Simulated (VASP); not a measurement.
# ZrIn3 (I4/mmm) in VASP: a series of runs

One crystal, ZrIn3, is run at these levels: PBE; tasks: single point.

Everything below comes from runs of VASP 6.6.1. Logs are shortened: lines on timing, memory, paths and dates and some standing lists are left out, and cuts for length are marked.

## (1) The crystal as given

The structure is tetragonal, space group I4/mmm (No. 139). The conventional cell has a = 4.263 Å, b = 4.263 Å, c = 9.870 Å, α = 90.00°, β = 90.00°, γ = 90.00°. In (site symmetry 4/mmm) is surrounded by 4 Zr at 3.01 Å and 8 In at 3.26 Å. In (site symmetry -4m2) has 8 In at 3.01 to 3.26 Å and 4 Zr at 3.26 Å as nearest neighbours. Around Zr (site symmetry 4/mmm) lie 12 In at 3.01 to 3.26 Å.

The cell comes from a database or a generator and needn't be the stable form of this composition.

## (2) Single point, PBE

File INCAR:

```
ADDGRID = False
ALGO = Normal
EDIFF = 1E-6
ENCUT = 600
GGA = PE
ISIF = 2
ISMEAR = 1
LASPH = True
LCHARG = False
LREAL = False
LWAVE = False
NELM = 100
PREC = Accurate
SIGMA = 0.2
```

File KPOINTS:

```
k-points
0
Gamma
  8 8 8
```

File POSCAR:

```
ZrIn3
1.0
   -2.1315156524      2.1315156524      4.9351089077
    2.1315156524     -2.1315156524      4.9351089077
    2.1315156524      2.1315156524     -4.9351089077
In Zr
3 1
Direct
    0.5000000000      0.5000000000      0.0000000000
    0.7500000000      0.2500000000      0.5000000000
    0.2500000000      0.7500000000      0.5000000000
    0.0000000000      0.0000000000      0.0000000000
```

Potentials or basis: VASP PAW PBE potentials, release 64 (In, Zr_sv).

Run with:

```
$ cat potpaw_PBE.64/In/POTCAR potpaw_PBE.64/Zr_sv/POTCAR > POTCAR
$ mpirun -np 1 vasp_std > vasp.out
```

OUTCAR:

```text
EDIFF = 1E-6
   ENCUT = 600
   GGA = PE
   ISIF = 2
   ISMEAR = 1
   LASPH = True
   LREAL = False
   NELM = 100
   PREC = Accurate

 Found     59 irreducible k-points:

 Following reciprocal coordinates:
            Coordinates               Weight
  0.000000  0.000000  0.000000      1.000000
  0.125000  0.000000  0.000000      8.000000
  0.250000  0.000000  0.000000      8.000000
  0.375000  0.000000 -0.000000      8.000000
  0.500000  0.000000  0.000000      4.000000
  0.125000  0.125000  0.000000      8.000000
   k-points           NKPTS =     59   k-points in BZ     NKDIM =     59   number of bands    NBANDS=     14
   number of dos      NEDOS =    301   number of ions     NIONS =      4
   total plane-waves  NPLWV = 110592
   dimension x,y,z NGX =    48 NGY =   48 NGZ =   48
   dimension x,y,z NGXF=    96 NGYF=   96 NGZF=   96
   ions per type =               3   1
   NGX,Y,Z   is equivalent  to a cutoff of  13.80, 13.80, 13.80 a.u.
   NGXF,Y,Z  is equivalent  to a cutoff of  27.60, 27.60, 27.60 a.u.
 SYSTEM =  unknown system
   PREC   = accura    normal or accurate (medium, high low for compatibility)
   ISTART =      0    job   : 0-new  1-cont  2-samecut
   ICHARG =      2    charge: 1-file 2-atom 10-const
   ISPIN  =      1    spin polarized calculation?
   LNONCOLLINEAR =      F non collinear calculations
   LSORBIT =      F    spin-orbit coupling
   LASPH  =      T    aspherical Exc in radial PAW
   ENCUT  =  600.0 eV  44.10 Ry    6.64 a.u.  11.55 11.55 11.55*2*pi/ulx,y,z
   NELM   =    100;   NELMIN=  2; NELMDL= -5     # of ELM steps
   EDIFF  = 0.1E-05   stopping-criterion for ELM
   LREAL  =      F    real-space projection
   EDIFFG = 0.1E-04   stopping-criterion for IOM
   NSW    =      0    number of steps for IOM
   IBRION =     -1    ionic relax: 0-MD 1-quasi-New 2-CG
   NFREE  =      0    steps in history (QN), initial steepest desc. (CG)
   ISIF   =      2    stress and relaxation
   ISYM   =      2    0-nonsym 1-usesym 2-fastsym
   POTIM  = 0.5000    time-step for ionic-motion
   TEBEG  =    0.0;   TEEND  =   0.0 temperature during run
   PSTRESS=    0.0 pullay stress
   NELECT =      21.0000    total number of electrons
   NUPDOWN=      -1.0000    fix difference up-down
   EMIN   =  10.00;   EMAX   =-10.00  energy-range for DOS
   EFERMI =   0.00;   METHOD = LEGACY
   ISMEAR =     1;   SIGMA  =   0.20  broadening in eV -4-tet -1-fermi 0-gaus
   EFERMI_NEDOS =   21; number of points for ismear=-14 and -15
   IALGO  =     38    algorithm
   IMIX   =      4    mixing-type and parameters
     AMIX     =   0.40;   BMIX     =  1.00
     AMIX_MAG =   1.60;   BMIX_MAG =  1.00
  volume/ion in A,a.u.               =      22.42       151.31
  Fermi-wavevector in a.u.,A,eV,Ry     =   1.009028  1.906787 13.852609  1.018138
  Thomas-Fermi vector in A             =   2.141931
   LORBIT       =      0    0 simple, 1 ext, 2 COOP (PROOUT), +10 PAW based schemes
   GGA     = PE    functional components
   LHFCALC =     F    Hartree Fock is set to
   AEXX    =    0.0000 exact exchange contribution
   IVDW    =     0    specifies the selected vdW correction
   LEPSILON=     F    determine dielectric tensor
   LRPA    =     F    only Hartree local field effects (RPA)
 non-spin polarized calculation
 Methfessel and Paxton  Order N= 1 SIGMA  =   0.20
  energy-cutoff  :      600.00
  volume of cell :       89.69
 maximum number of plane-waves:      3016
 NGX is ok and might be reduce to    48
   NGX = 23   NGY = 23   NGZ = 23

 number of electron      21.0000000 magnetization

 Free energy of the ion-electron system (eV)
  ---------------------------------------------------
  ext. energy  EPLUGINS =         0.00000000
  ---------------------------------------------------
  free energy    TOTEN  =       -17.05778072 eV

  energy without entropy =      -17.05870267  energy(sigma->0) =      -17.05808804

 E-fermi :   6.9880     XC(G=0): -10.6531

 val. band max:        6.9811193220   @ k =   0.3750   0.1250   0.0000
 cond. band min:       6.9974325616   @ k =   0.1250   0.1250   0.0000
 fundamental gap:      0.0163132395
 Fermi energy:         6.9879964977

 k-point     1 :       0.0000    0.0000    0.0000
  band No.  band energies     occupation
      1     -42.0572      2.00000
      2     -20.1269      2.00000
      3     -20.1269      2.00000
      4     -20.0546      2.00000
      5      -2.6211      2.00000
      6       3.3297      2.00000
      7       4.4384      2.00000
      8       5.8237      2.00000
      9       5.8237      2.00000
     10       5.8688      2.00000
     11       7.0918      0.23912
     12       8.4215     -0.00000
     13       8.9655     -0.00000
     14       8.9655     -0.00000

 k-point     2 :       0.1250    0.0000    0.0000
  band No.  band energies     occupation
      1     -42.0571      2.00000
      2     -20.1315      2.00000
      3     -20.1244      2.00000
      4     -20.0541      2.00000
      5      -2.4472      2.00000
      6       3.0996      2.00000
      7       4.4772      2.00000
      8       5.0973      2.00000
      9       5.7501      2.00000
     10       5.9541      2.00000
     11       7.5780     -0.00025
     12       8.0300     -0.00000
     13       8.5571     -0.00000
     14       9.7322     -0.00000

 k-point     3 :       0.2500    0.0000    0.0000
  band No.  band energies     occupation
      1     -42.0569      2.00000
      2     -20.1425      2.00000
      3     -20.1182      2.00000
      4     -20.0529      2.00000
      5      -1.9325      2.00000
      6       2.5160      2.00000
      7       3.5666      2.00000
      8       4.8574      2.00000
      9       5.9001      2.00000
     10       6.1825      2.00000
     11       6.9490      1.32317
     12       8.0889     -0.00000
     13       9.1321     -0.00000
     14       9.5732     -0.00000

 k-point     4 :       0.3750    0.0000   -0.0000
  band No.  band energies     occupation
      1     -42.0566      2.00000
      2     -20.1535      2.00000
      3     -20.1120      2.00000
      4     -20.0518      2.00000
      5      -1.1010      2.00000
      6       1.3212      2.00000
      7       3.3197      2.00000
      8       4.1401      2.00000
      9       5.9760      2.00000
     10       6.4433      2.00081
     11       7.2187     -0.06919
     12       8.4120     -0.00000
     13       9.3152     -0.00000
     14       9.8953     -0.00000

 k-point     5 :       0.5000    0.0000    0.0000
  band No.  band energies     occupation
      1     -42.0565      2.00000
      2     -20.1580      2.00000
      3     -20.1094      2.00000
      4     -20.0513      2.00000
      5      -0.1212      2.00000
      6       0.1569      2.00000
      7       3.5412      2.00000
      8       3.6016      2.00000
      9       5.8314      2.00000
     10       6.6454      2.03595
     11       7.5318     -0.00082
     12       8.7367     -0.00000
     13       9.5038     -0.00000
     14       9.6271     -0.00000

 k-point     6 :       0.1250    0.1250    0.0000
  band No.  band energies     occupation
      1     -42.0570      2.00000
      2     -20.1314      2.00000
      3     -20.1274      2.00000
      4     -20.0540      2.00000
      5      -2.2219      2.00000
      6       2.6231      2.00000
      7       4.3801      2.00000
      8       5.1779      2.00000
      9       5.6927      2.00000
     10       5.8074      2.00000
     11       6.9974      0.92024
     12       8.7147     -0.00000
     13       9.1168     -0.00000
     14       9.2294     -0.00000

 [... further k-points ...]

------------------------ aborting loop because EDIFF is reached ----------------------------------------

  FORCE on cell =-STRESS in cart. coord.  units (eV):
  Direction    XX          YY          ZZ          XY          YZ          ZX
  --------------------------------------------------------------------------------------
  -------------------------------------------------------------------------------------
  Total        1.1478734      1.1478734      1.0268262      0.0000000      0.0000000     -0.0000000
  in kB       20.5055207     20.5055207     18.3431425      0.0000000      0.0000000     -0.0000000
  external PRESSURE =      19.7847279 kB  Pullay stress =       0.0000000 kB

 VOLUME and BASIS-vectors are now :
 -----------------------------------------------------------------------------
  energy-cutoff  :      600.00
  volume of cell :       89.69
      direct lattice vectors                 reciprocal lattice vectors
    -2.131515652  2.131515652  4.935108908     0.000000000  0.234574867  0.101314887
     2.131515652 -2.131515652  4.935108908     0.234574867  0.000000000  0.101314887
     2.131515652  2.131515652 -4.935108908     0.234574867  0.234574867  0.000000000

 POSITION                                       TOTAL-FORCE (eV/Angst)
 -----------------------------------------------------------------------------------
      0.00000      0.00000      4.93511         0.000000     -0.000000      0.000000
      0.00000      2.13152      2.46755        -0.000000     -0.000000      0.000000
      2.13152      0.00000      2.46755        -0.000000      0.000000     -0.000000
      0.00000      0.00000      0.00000         0.000000     -0.000000      0.000000
 -----------------------------------------------------------------------------------
    total drift:                                0.000000     -0.000000     -0.000000

  FREE ENERGIE OF THE ION-ELECTRON SYSTEM (eV)
  ---------------------------------------------------
  free  energy   TOTEN  =       -17.0577807224 eV

  energy  without entropy=      -17.0587026730  energy(sigma->0) =      -17.05808804
```

It took 60 s on 1 thread of Intel Xeon 6975P-C (Granite Rapids), shared host; peak memory 0.38 GiB.

The run converged, but some of its settings lie outside the range that counts as converged, so its numbers aren't taken as properties of the crystal.

Results:

| Item | Value |
| --- | --- |
| Free energy | -17.0578 eV |
| Pressure | 2.0 GPa |
| Band gap on the k mesh | none (metal or under the smearing width) |

## (3) Single point, PBE

Changes to INCAR since step 2:

```diff
@@ -3,3 +3,3 @@
 EDIFF = 1E-6
-ENCUT = 600
+ENCUT = 400
 GGA = PE
```

File KPOINTS:

```
k-points
0
Gamma
  10 10 10
```

POSCAR is that of step 2.

Potentials or basis: VASP PAW PBE potentials, release 64 (In, Zr_sv).

Run with:

```
$ cat potpaw_PBE.64/In/POTCAR potpaw_PBE.64/Zr_sv/POTCAR > POTCAR
$ mpirun -np 1 vasp_std > vasp.out
```

It took 54 s on 1 thread of Intel Xeon 6975P-C (Granite Rapids), shared host; peak memory 0.3 GiB.

These settings aren't checked as converged: the numbers below hold their error.

What came out:

| Property | Result |
| --- | --- |
| Free energy | -17.0594 eV |
| Pressure | 1.9 GPa |
| Band gap on the k mesh | none (metal or under the smearing width) |

## (4) Single point, PBE

Changes to INCAR since step 3:

```diff
@@ -3,3 +3,3 @@
 EDIFF = 1E-6
-ENCUT = 400
+ENCUT = 350
 GGA = PE
```

File KPOINTS:

```
k-points
0
Gamma
  11 11 11
```

POSCAR is that of step 3.

Potentials or basis: VASP PAW PBE potentials, release 64 (In, Zr_sv).

Run with:

```
$ cat potpaw_PBE.64/In/POTCAR potpaw_PBE.64/Zr_sv/POTCAR > POTCAR
$ mpirun -np 1 vasp_std > vasp.out
```

OUTCAR:

```text
EDIFF = 1E-6
   ENCUT = 350
   GGA = PE
   ISIF = 2
   ISMEAR = 1
   LASPH = True
   LREAL = False
   NELM = 100
   PREC = Accurate

 Found    126 irreducible k-points:

 Following reciprocal coordinates:
            Coordinates               Weight
  0.000000  0.000000  0.000000      1.000000
  0.090909  0.000000 -0.000000      8.000000
  0.181818  0.000000  0.000000      8.000000
  0.272727  0.000000 -0.000000      8.000000
  0.363636 -0.000000  0.000000      8.000000
  0.454545 -0.000000  0.000000      8.000000
   k-points           NKPTS =    126   k-points in BZ     NKDIM =    126   number of bands    NBANDS=     14
   number of dos      NEDOS =    301   number of ions     NIONS =      4
   total plane-waves  NPLWV =  46656
   dimension x,y,z NGX =    36 NGY =   36 NGZ =   36
   dimension x,y,z NGXF=    72 NGYF=   72 NGZF=   72
   ions per type =               3   1
   NGX,Y,Z   is equivalent  to a cutoff of  10.35, 10.35, 10.35 a.u.
   NGXF,Y,Z  is equivalent  to a cutoff of  20.70, 20.70, 20.70 a.u.
 SYSTEM =  unknown system
   PREC   = accura    normal or accurate (medium, high low for compatibility)
   ISTART =      0    job   : 0-new  1-cont  2-samecut
   ICHARG =      2    charge: 1-file 2-atom 10-const
   ISPIN  =      1    spin polarized calculation?
   LNONCOLLINEAR =      F non collinear calculations
   LSORBIT =      F    spin-orbit coupling
   LASPH  =      T    aspherical Exc in radial PAW
   ENCUT  =  350.0 eV  25.72 Ry    5.07 a.u.   8.82  8.82  8.82*2*pi/ulx,y,z
   NELM   =    100;   NELMIN=  2; NELMDL= -5     # of ELM steps
   EDIFF  = 0.1E-05   stopping-criterion for ELM
   LREAL  =      F    real-space projection
   EDIFFG = 0.1E-04   stopping-criterion for IOM
   NSW    =      0    number of steps for IOM
   IBRION =     -1    ionic relax: 0-MD 1-quasi-New 2-CG
   NFREE  =      0    steps in history (QN), initial steepest desc. (CG)
   ISIF   =      2    stress and relaxation
   ISYM   =      2    0-nonsym 1-usesym 2-fastsym
   POTIM  = 0.5000    time-step for ionic-motion
   TEBEG  =    0.0;   TEEND  =   0.0 temperature during run
   PSTRESS=    0.0 pullay stress
   NELECT =      21.0000    total number of electrons
   NUPDOWN=      -1.0000    fix difference up-down
   EMIN   =  10.00;   EMAX   =-10.00  energy-range for DOS
   EFERMI =   0.00;   METHOD = LEGACY
[... 23 lines left out ...]
 number of electron      20.9999999 magnetization

 Free energy of the ion-electron system (eV)
  ---------------------------------------------------
  ext. energy  EPLUGINS =         0.00000000
  ---------------------------------------------------
  free energy    TOTEN  =       -17.06052499 eV

  energy without entropy =      -17.06257625  energy(sigma->0) =      -17.06120874

 E-fermi :   6.9853     XC(G=0): -10.6530

 val. band max:        6.9821490629   @ k =  -0.4545  -0.4545   0.2727
 cond. band min:       6.9887741320   @ k =  -0.3636   0.4545   0.2727
 fundamental gap:      0.0066250691
 Fermi energy:         6.9852736208

 k-point     1 :       0.0000    0.0000    0.0000
  band No.  band energies     occupation
      1     -42.0524      2.00000
      2     -20.1261      2.00000
      3     -20.1261      2.00000
      4     -20.0537      2.00000
      5      -2.6192      2.00000
      6       3.3310      2.00000
      7       4.4394      2.00000
      8       5.8237      2.00000
      9       5.8237      2.00000
     10       5.8697      2.00000
     11       7.0923      0.22228
     12       8.4225     -0.00000
     13       8.9673     -0.00000
     14       8.9673     -0.00000
[... 71 lines left out ...]
      1     -42.0517      2.00000
      2     -20.1565      2.00000
      3     -20.1090      2.00000
      4     -20.0507      2.00000
      5      -0.4339      2.00000
      6       0.4973      2.00000
      7       3.4379      2.00000
      8       3.7511      2.00000
      9       5.8526      2.00000
     10       6.6194      2.02664
     11       7.4810     -0.00255
     12       8.6774     -0.00000
     13       9.5149     -0.00000
     14       9.6723     -0.00000

 [... further k-points ...]

------------------------ aborting loop because EDIFF is reached ----------------------------------------

  FORCE on cell =-STRESS in cart. coord.  units (eV):
  Direction    XX          YY          ZZ          XY          YZ          ZX
  --------------------------------------------------------------------------------------
  -------------------------------------------------------------------------------------
  Total        1.0153267      1.0153267      1.0407648      0.0000000     -0.0000000      0.0000000
  in kB       18.1377155     18.1377155     18.5921409      0.0000000     -0.0000000      0.0000000
  external PRESSURE =      18.2891906 kB  Pullay stress =       0.0000000 kB

 VOLUME and BASIS-vectors are now :
 -----------------------------------------------------------------------------
  energy-cutoff  :      350.00
  volume of cell :       89.69
      direct lattice vectors                 reciprocal lattice vectors
    -2.131515652  2.131515652  4.935108908     0.000000000  0.234574867  0.101314887
     2.131515652 -2.131515652  4.935108908     0.234574867  0.000000000  0.101314887
     2.131515652  2.131515652 -4.935108908     0.234574867  0.234574867  0.000000000

 POSITION                                       TOTAL-FORCE (eV/Angst)
 -----------------------------------------------------------------------------------
      0.00000      0.00000      4.93511         0.000000     -0.000000     -0.000000
      0.00000      2.13152      2.46755        -0.000000      0.000000      0.000000
      2.13152      0.00000      2.46755         0.000000      0.000000      0.000000
      0.00000      0.00000      0.00000         0.000000     -0.000000     -0.000000
 -----------------------------------------------------------------------------------
    total drift:                               -0.000000      0.000000      0.000000

  FREE ENERGIE OF THE ION-ELECTRON SYSTEM (eV)
  ---------------------------------------------------
  free  energy   TOTEN  =       -17.0605249905 eV

  energy  without entropy=      -17.0625762496  energy(sigma->0) =      -17.06120874
```

It took 46 s on 1 thread of Intel Xeon 6975P-C (Granite Rapids), shared host; peak memory 0.27 GiB.

The run converged, but some of its settings lie outside the range that counts as converged, so its numbers aren't taken as properties of the crystal.

Results:

```
Free energy            : -17.0605 eV
Pressure               : 1.8 GPa
Band gap on the k mesh : none (metal or under the smearing width)
```

## (5) The reference run

An earlier run on the cell as given: functional PBE; potentials or basis VASP PAW PBE potentials, release 64 (In_d, Zr_sv); cutoff 520 eV; k mesh 9 × 9 × 9; occupations fermi-dirac, width 0.05 eV; no spin polarisation.

- Pressure: 1.6 GPa
- Band gap on the k mesh: none (metal or under the smearing width)
